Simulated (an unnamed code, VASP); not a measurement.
# FeCo (Wairauite): VASP beside the unnamed code, part 2 of 2

One calculation is typed for both programs; each brings its own data sets and cutoff. How far apart do they land?  The cell comes out of the VASP series on this material, whose earlier steps may have relaxed, scaled or displaced it; both programs get it as it stands.

VASP 6.6.1 and the unnamed code.

So far: The structure; VASP: relaxation of cell and atoms, PBEsol with D3(BJ).

## (3) the unnamed code: relaxation of cell and atoms, PBEsol with D3(BJ)

Level of this step: the unnamed code beside VASP: Kohn-Sham DFT, plane waves, PBEsol with D3(BJ) (unnamed code).

The unnamed code runs on its default PAW (the set named soft_2) files.

The same cell, functional, mesh and smearing now go to the unnamed code, which takes its cutoff from its data sets.

input.yaml

```yaml
crystal:
  lattice:
    - [2.7756660951, 0.0, 0.0]
    - [0.0, 2.7756660951, 0.0]
    - [0.0, 0.0, 2.7756660951]
  atoms:
    - { symbol: Co, position: [0.0, 0.0, 0.0], spin: 2.0 }
    - { symbol: Fe, position: [0.5, 0.5, 0.5], spin: 3.0 }
hamiltonian:
  xc: pbesol
  pseudopotentials: { kind: paw }
  dispersion: d3bj
magnetization:
  spin_polarized: true
kpoints:
  mp_grid: { grid: [16, 16, 16] }
scf:
  occupations: { method: methfessel_paxton, width: 0.15 }
relax:
  f_tol: 0.01
  max_steps: 60
  cell: { stress_tol: 0.05 }
output:
  forces: true
  stress: true
  write_density: true
  write_potential: true
  elf: true
  volumetric_format: npy
```

On the command line:

```sh
$ dft run input.yaml --threads 4 --pin off --max-ram 9216MiB --backend cpu --events-out ev --progress --plain --runs-dir out
```

Numbers of over 12 decimals in the logs are rounded to 6 here.

The program printed:

```text
Engine: dft, aarch64-unknown-linux-gnu
Pseudopotentials: kind: paw
Pseudopotential: Co, paw, valence charge 17, recommended cutoff 420 eV (normal), Co.paw
Pseudopotential: Fe, paw, valence charge 16, recommended cutoff 420 eV (normal), Fe.paw
Functional definition: PBEsol
  exchange = pbesol_x
  correlation = pbesol_c
Crystal: 2 atoms, lattice volume = 21.385 Å³
Basis set: ecut = 420 eV, 437 PW (Γ), exchange–correlation on 40×40×40 points (8 copies of the dense FFT grid, shifted against one another)
Bands: 23, of which v1, the nominal top of the filled ones, is band 17 counted from 1 (16 counted from 0)
Symmetry: 48 space group operations
Space group: Pm-3m (ITA 221), of the structure as read, at distance tolerance 2.8e-5 Å
Magnetic group: BNS 221.92 (UNI 1594), of the structure as read, at distance tolerance 2.8e-5 Å
k-points: 165 of 4096
Non-local potential: Co, projectors of the file, l = 0: 3, l = 1: 2, l = 2: 3, l = 3: 1
Non-local potential: Fe, projectors of the file, l = 0: 3, l = 1: 2, l = 2: 3, l = 3: 1
PAW form: soft (Blöchl's): semilocal exchange-correlation on the pseudo side does not see the compensation charge
PAW frozen core: Co, regenerated for the run's functional, and the local potential with it (the file was generated under x = pbe(κ = 0.804, μ = 0.219515), c = pbe(β = 0.066725))
PAW frozen core: Fe, regenerated for the run's functional, and the local potential with it (the file was generated under x = pbe(κ = 0.804, μ = 0.219515), c = pbe(β = 0.066725))
PAW one-centre angular grid: Co, 590 points (default); XC on 64 Gauss nodes
PAW one-centre angular grid: Fe, 590 points (default); XC on 64 Gauss nodes
Initial density: superposition of atomic densities (chi_scale 0.1, normalization cell)
Starting moments: Σ|m| = 5 μB on 2 of 2 sites
Initial wavefunctions: pseudopotential atomic-orbital guess
Functional: x = pbesol(κ = 0.804, μ = 0.123457), c = pbesol(β = 0.046)
SCF iter   1: F=—  HF=-9542.439262 eV  |F-HF|=—  |Δ(HF+E_count)|=         —  Δρ=1.04e-1 (↑5.42e-2 ↓1.04e-1)  dr2=3.01e0  dr2_m=2.00e-1  M=4.651 μB ∫|m|=4.712 μB  β_m=0.30  ethr=3.10e-3  ⟨swp⟩=4.6  Hψ=27507  notcnv=0
Mixer restart at iter 1: flushing history
preconditioner: auto → none  [metal: Δε(μ)=0.013 eV  Ē_g=9.256 eV  σ=0.150 eV  W_gap=0.05  n_scr=6 (ndim 8)  ℏωp=33.1 eV  f_vac=0.000  D(μ)=1.20/eV (n_scr^D=6)  sad-step TF]
SCF iter   2: F=—  HF=-9541.469810 eV  |F-HF|=—  |Δ(HF+E_count)|=   9.69e-1  Δρ=4.85e-2 (↑1.48e-2 ↓4.85e-2)  dr2=3.58e-1  dr2_m=1.35e-1  M=4.649 μB ∫|m|=4.739 μB  β_m=0.38  ethr=3.10e-3  ⟨swp⟩=2.7  Hψ=15700  notcnv=0  defer=398
SCF iter   3: F=—  HF=-9542.029321 eV  |F-HF|=—  |Δ(HF+E_count)|=   5.60e-1  Δρ=1.82e-2 (↑1.82e-2 ↓1.70e-2)  dr2=4.72e-2  dr2_m=4.11e-2  M=4.583 μB ∫|m|=4.717 μB  β_m=0.47  ethr=1.09e-3  ⟨swp⟩=2.0  Hψ=10821  notcnv=0  defer=398
SCF iter   4: F=—  HF=-9542.369261 eV  |F-HF|=—  |Δ(HF+E_count)|=         —  Δρ=2.43e-2 (↑1.60e-2 ↓2.43e-2)  dr2=2.17e-1  dr2_m=1.03e-2  M=4.486 μB ∫|m|=4.636 μB  β_m=0.47  ethr=1.43e-4  ⟨swp⟩=2.2  Hψ=14447  notcnv=0  defer=394
Mixer restart at iter 4: flushing history
SCF iter   5: F=—  HF=-9542.595469 eV  |F-HF|=—  |Δ(HF+E_count)|=   2.26e-1  Δρ=3.00e-2 (↑2.37e-2 ↓3.00e-2)  dr2=4.48e-1  dr2_m=5.39e-3  M=4.449 μB ∫|m|=4.623 μB  β_m=0.28  ethr=1.43e-4  ⟨swp⟩=2.4  Hψ=15921  notcnv=0  defer=364
SCF iter   6: F=—  HF=-9542.542005 eV  |F-HF|=—  |Δ(HF+E_count)|=   5.35e-2  Δρ=5.41e-3 (↑5.41e-3 ↓5.20e-3)  dr2=9.23e-3  dr2_m=2.51e-3  M=4.452 μB ∫|m|=4.622 μB  β_m=0.60  ethr=1.43e-4  ⟨swp⟩=2.3  Hψ=15830  notcnv=0  defer=352
SCF iter   7: F=—  HF=-9542.634445 eV  |F-HF|=—  |Δ(HF+E_count)|=   9.24e-2  Δρ=2.83e-3 (↑8.91e-4 ↓2.83e-3)  dr2=1.68e-3  dr2_m=2.95e-4  M=4.409 μB ∫|m|=4.601 μB  β_m=0.72  ethr=2.80e-5  ⟨swp⟩=2.0  Hψ=14636  notcnv=0  defer=346
SCF iter   8: F=—  HF=-9542.635348 eV  |F-HF|=—  |Δ(HF+E_count)|=   9.03e-4  Δρ=4.11e-3 (↑4.11e-3 ↓3.39e-3)  dr2=6.50e-3  dr2_m=1.45e-4  M=4.400 μB ∫|m|=4.594 μB  β_m=0.52  ethr=5.08e-6  ⟨swp⟩=2.0  Hψ=14088  notcnv=0  defer=347  recentre
SCF iter   9: F=—  HF=-9542.634829 eV  |F-HF|=—  |Δ(HF+E_count)|=   5.19e-4  Δρ=1.68e-3 (↑6.15e-4 ↓1.68e-3)  dr2=6.34e-4  dr2_m=9.50e-5  M=4.407 μB ∫|m|=4.599 μB  β_m=0.59  ethr=5.08e-6  ⟨swp⟩=2.0  Hψ=14246  notcnv=0  defer=343
SCF iter  10: F=—  HF=-9542.634972 eV  |F-HF|=—  |Δ(HF+E_count)|=   1.44e-4  Δρ=4.05e-4 (↑1.63e-4 ↓4.05e-4)  dr2=4.28e-5  dr2_m=3.95e-6  M=4.405 μB ∫|m|=4.597 μB  β_m=0.68  ethr=1.92e-6  ⟨swp⟩=2.0  Hψ=9954  notcnv=0  defer=342
SCF iter  11: F=—  HF=-9542.626300 eV  |F-HF|=—  |Δ(HF+E_count)|=         —  Δρ=4.52e-4 (↑2.84e-4 ↓4.52e-4)  dr2=7.60e-6  dr2_m=2.20e-5  M=4.409 μB ∫|m|=4.601 μB  β_m=0.68  ethr=1.30e-7  ⟨swp⟩=2.1  Hψ=9691  notcnv=0  defer=343
Mixer restart at iter 11: flushing history
iteration 11: the input's own smearing fills from here on; a Gaussian of 0.15 eV has filled iterations ahead of it
SCF iter  12: F=—  HF=-9542.626318 eV  |F-HF|=—  |Δ(HF+E_count)|=   1.80e-5  S|Δr|=    0.00e0  Δρ=9.00e-4 (↑3.42e-4 ↓9.00e-4)  dr2=2.11e-4  dr2_m=3.06e-5  M=4.410 μB ∫|m|=4.602 μB  β_m=0.64  ethr=2.30e-8  ⟨swp⟩=2.0  Hψ=12724  notcnv=0  defer=343  recentre
SCF iter  13: F=—  HF=-9542.626335 eV  |F-HF|=—  |Δ(HF+E_count)|=   1.72e-5  S|Δr|=    0.00e0  Δρ=1.22e-3 (↑5.03e-4 ↓1.22e-3)  dr2=5.28e-4  dr2_m=3.24e-5  M=4.409 μB ∫|m|=4.602 μB  β_m=0.48  ethr=2.30e-8  ⟨swp⟩=2.1  Hψ=12899  notcnv=0  defer=343
SCF iter  14: F=—  HF=-9542.626313 eV  |F-HF|=—  |Δ(HF+E_count)|=   2.26e-5  S|Δr|=    0.00e0  Δρ=4.05e-4 (↑1.47e-4 ↓4.05e-4)  dr2=5.26e-5  dr2_m=4.55e-6  M=4.411 μB ∫|m|=4.603 μB  β_m=0.37  ethr=2.30e-8  ⟨swp⟩=2.1  Hψ=12650  notcnv=0  defer=343
SCF iter  15: F=—  HF=-9542.626307 eV  |F-HF|=—  |Δ(HF+E_count)|=   5.31e-6  S|Δr|=    0.00e0  Δρ=1.39e-4 (↑2.43e-5 ↓1.39e-4)  dr2=4.89e-6  dr2_m=7.77e-7  M=4.410 μB ∫|m|=4.603 μB  β_m=0.68  ethr=2.30e-8  ⟨swp⟩=2.3  Hψ=11270  notcnv=0  defer=343
SCF iter  16: F=-9542.626307 eV  HF=-9542.626307 eV  |F-HF|=5.26e-8  |Δ(HF+E_count)|=   3.01e-7  S|Δr|=    0.00e0  Δρ=1.84e-5 (↑2.62e-6 ↓1.84e-5)  dr2=6.13e-8  dr2_m=2.04e-8  M=4.410 μB ∫|m|=4.603 μB  ethr=3.03e-10  ⟨swp⟩=6.6  Hψ=43811  notcnv=0
SCF 1 converged in 16 iterations: F = -9542.626307 eV  dr2 = 6.13e-8
  greatest PAW one-centre occupation: 1.002 electrons in one spin orbital (limit 2), on the Fe atom at site 1 (counted from 0), in its partial waves of l = 1
relax step   1: F+E_penalty+E_count = -9542.62630686 eV  Δ(F+E_penalty+E_count) = +0.000e0 eV  max|allowed force component| = 5.910e-29 eV/Å  Δτ_max = 0.0000 Å  P = +0.656 GPa  Ω = 21.385 Å³  (16 SCF iters, dr2 threshold 1.00e-7 eV, accepted)
[...]
relax step   2: F+E_penalty+E_count = -9542.62636994 eV  Δ(F+E_penalty+E_count) = -6.307e-5 eV  max|allowed force component| = 3.155e-30 eV/Å  Δτ_max = 0.0000 Å  P = +0.282 GPa  Ω = 21.418 Å³  energy of the carried Pulay correction = -3.472e-5 eV  (7 SCF iters, dr2 threshold 2.00e-7 eV, accepted)
[...]
relax step   3: F+E_penalty+E_count = -9542.62636601 eV  Δ(F+E_penalty+E_count) = +3.930e-6 eV  max|allowed force component| = 5.456e-30 eV/Å  Δτ_max = 0.0000 Å  P = -0.001 GPa  Ω = 21.443 Å³  energy of the carried Pulay correction = -6.099e-5 eV  (5 SCF iters, dr2 threshold 1.99e-7 eV, accepted)
[...]
relax step   4: F+E_penalty+E_count = -9542.62642721 eV  Δ(F+E_penalty+E_count) = -6.120e-5 eV  max|allowed force component| = 1.190e-29 eV/Å  Δτ_max = 0.0000 Å  P = +0.006 GPa  Ω = 21.443 Å³  stress off target by 5.87e-3 GPa  SCF on the basis re-selected at this cell (its energy is not comparable with the rows above)  (7 SCF iters)
basis re-selected at this cell: Δ(F+E_penalty+E_count) = -6.120e-5 eV, ΔP = +0.007 GPa vs the last step (what re-selecting the basis moved, of the pressure what is left beyond the Pulay correction that the steps carried, after the strain that the cell walked since its last selection, with what the two solves' SCF thresholds leave and, on support functions, any second-order correction that the steps lacked; it is no m [...]
SCF converged after 7 iterations
Stability not checked: this state was not tested for a lower state beside it, because cold or Methfessel-Paxton smearing, or corrected tetrahedra, fill the levels in a way that the test cannot read (fill_not_monotonic; see scf.lower_state_search)
Magnetization: 4.4147 μB (18.7073 up, 14.2927 down)
Absolute magnetization: 4.6089 μB (∫|ρ↑−ρ↓|, with the PAW one-centre terms)
Spin contamination: 0.0621 ħ² per cell (⟨S²⟩ above its minimum at these occupations)
Per-site moments (μB) at R_I (Å): [(1.791670, 0.992474), (2.685532, 0.992474)]
Free energy (F): -9542.626427 eV
Harris-Foulkes:  -9542.626427 eV  (|F-HF|=1.82e-12)
Internal energy: -9542.626518 eV  (E = F + TS)
E sigma→0 (E₀):  -9542.626450 eV
Entropy (-TS):   0.000091 eV (0.046 meV/atom)
Fermi energy:    19.781271 eV
--- Per-component energies (eV) ---
  E_band       = -433.590540
  E_kinetic    = 805.444486
  E_local      = -4811.616328  (includes V_loc(G=0)·N_el)
  E_nonlocal   = 676.597670
  E_hartree    = 2019.013483
  E_xc         = -275.570362
  E_vxc        = -356.874584  (∫ρ·V_xc dr)
  E_paw        = -2818.197034  (= ΣΔE_a)
  E_vpaw       = -785.169483  (= ΣTr[D̂ρ^β])
  E_aug_tail   = 0.000786  (compensation charges beyond the density's cutoff)
  E_ewald      = -5137.930465
  E_disp       = -0.736376  (pairwise vdW)
  E_core_change = 0.367621  (= ΣΔE_core)
  E_smearing   = 0.000091  (= −TS)
  E_closure    = 0.000000  (closes the sum)
  Σ components = -9542.626427   (vs F -9542.626427, Δ=0.00e0)
--- Forces (eV/Å), atoms counted from 1 ---
  atom   1  Co     0.00000000     0.00000000    -0.00000000
  atom   2  Fe    -0.00000000     0.00000000     0.00000000
  max |Σ_I F_I| component: 2.25e-29 eV/Å
--- Stress (GPa, compression-positive) ---
        0.005874       0.000000       0.000000
        0.000000       0.005874      -0.000000
        0.000000      -0.000000       0.005874
  P = ⅓ Tr σ = 0.0059 GPa (0.059 kbar)
--- Band table (eV; the first three rows and the last of 330) ---
  k-point 0 ↑: bands = [... 13 lower, 16.5662, 17.8634, 17.8634, 19.0548, 19.0548, 19.0548, 29.1614, 29.1614, ... 2 higher]
  k-point 1 ↑: bands = [... 13 lower, 16.5890, 17.8260, 17.8783, 18.9835, 18.9835, 19.0299, 28.5531, 29.3208, ... 2 higher]
  k-point 2 ↑: bands = [... 13 lower, 16.6567, 17.7148, 17.9218, 18.7856, 18.7856, 18.9561, 27.1782, 29.7825, ... 2 higher]
  k-point 164 ↓: bands = [... 13 lower, 17.2612, 20.3340, 20.3340, 21.3529, 21.3529, 28.6868, 28.6868, 28.6868, ... 2 higher]
--- Relaxed structure (3 steps of the walk, 3 accepted, 1 SCFs on fresh bases) ---
  F+E_penalty+E_count = -9542.62642721 eV   max|allowed force component| = 1.190e-29 eV/Å   (the final SCF, on the basis selected at the relaxed cell)
  cell:  # Å, volume = 21.4434 Å³
    - [2.778206, 0, 0]
    - [0, 2.778206, 0]
    - [0, 0, 2.778206]
  atoms:
    - { symbol: Co, position: [0, 0, 0] }
    - { symbol: Fe, position: [0.5, 0.5, 0.5] }
```

It took 13 s on 4 threads of Arm Neoverse V1, shared host; peak memory 0.46 GiB.

## (4) Side by side

Known differences besides the PAW data sets themselves: both relaxations stop at a tolerance, which leaves soft axes loose, and VASP keeps its plane-wave basis; the data sets hold 33 valence electrons in the unnamed code (default PAW (the set named soft_2) files) and 17 in VASP; the cutoff is 420 eV in the unnamed code and 450 eV in VASP; the unnamed code makes its cores anew for this functional, VASP keeps those of its PBE data sets; the unnamed code adds a Pulay correction to the stress that steers its cell, VASP none; site moments are counted in spheres of each program's own size. Total energies have different zeros and are not compared.

Compared:

```tsv
quantity	unnamed code	VASP	difference
volume (Å³)	21.44	21.38	+0.27 %
edge a after relaxation, in the typed setting (Å)	2.778	2.776	+0.09 %
total moment (μB)	4.41	4.40	+0.01
moment on Fe2 (μB)	2.69	2.66	+0.03
moment on Co1 (μB)	1.79	1.72	+0.07
```

The walks stopped with 0.01 GPa left in the unnamed code and 0.04 GPa in VASP; each walk ends within a tolerance, so the volume difference is uncertain by about these residues over the bulk modulus, most in soft cells.

## (5) Results

```json
{
 "difference in volume (relaxation of cell and atoms, PBEsol with D3(BJ))": "0.27 %"
}
```

The difference in volume is 0.27 % (relaxation of cell and atoms, PBEsol with D3(BJ)), within the 1.2 % picked in this series as the mark of a large difference, as far as the stopping tolerances let one tell. How closely two codes agree says nothing of how well the functional describes the real material.

[Lines on the potential files, build, host, timing and source positions are cut from VASP's logs without a mark.]

[Logs are printed without paths, hosts, clocks, repeated set-up lines and the standing remarks that a program may print on its own settings, such as how far it seeks lower states.]

[Hosts, paths, dates, database ids (printed as entryN), source tags and the programs' standing remarks are cut or masked in the printed files.]
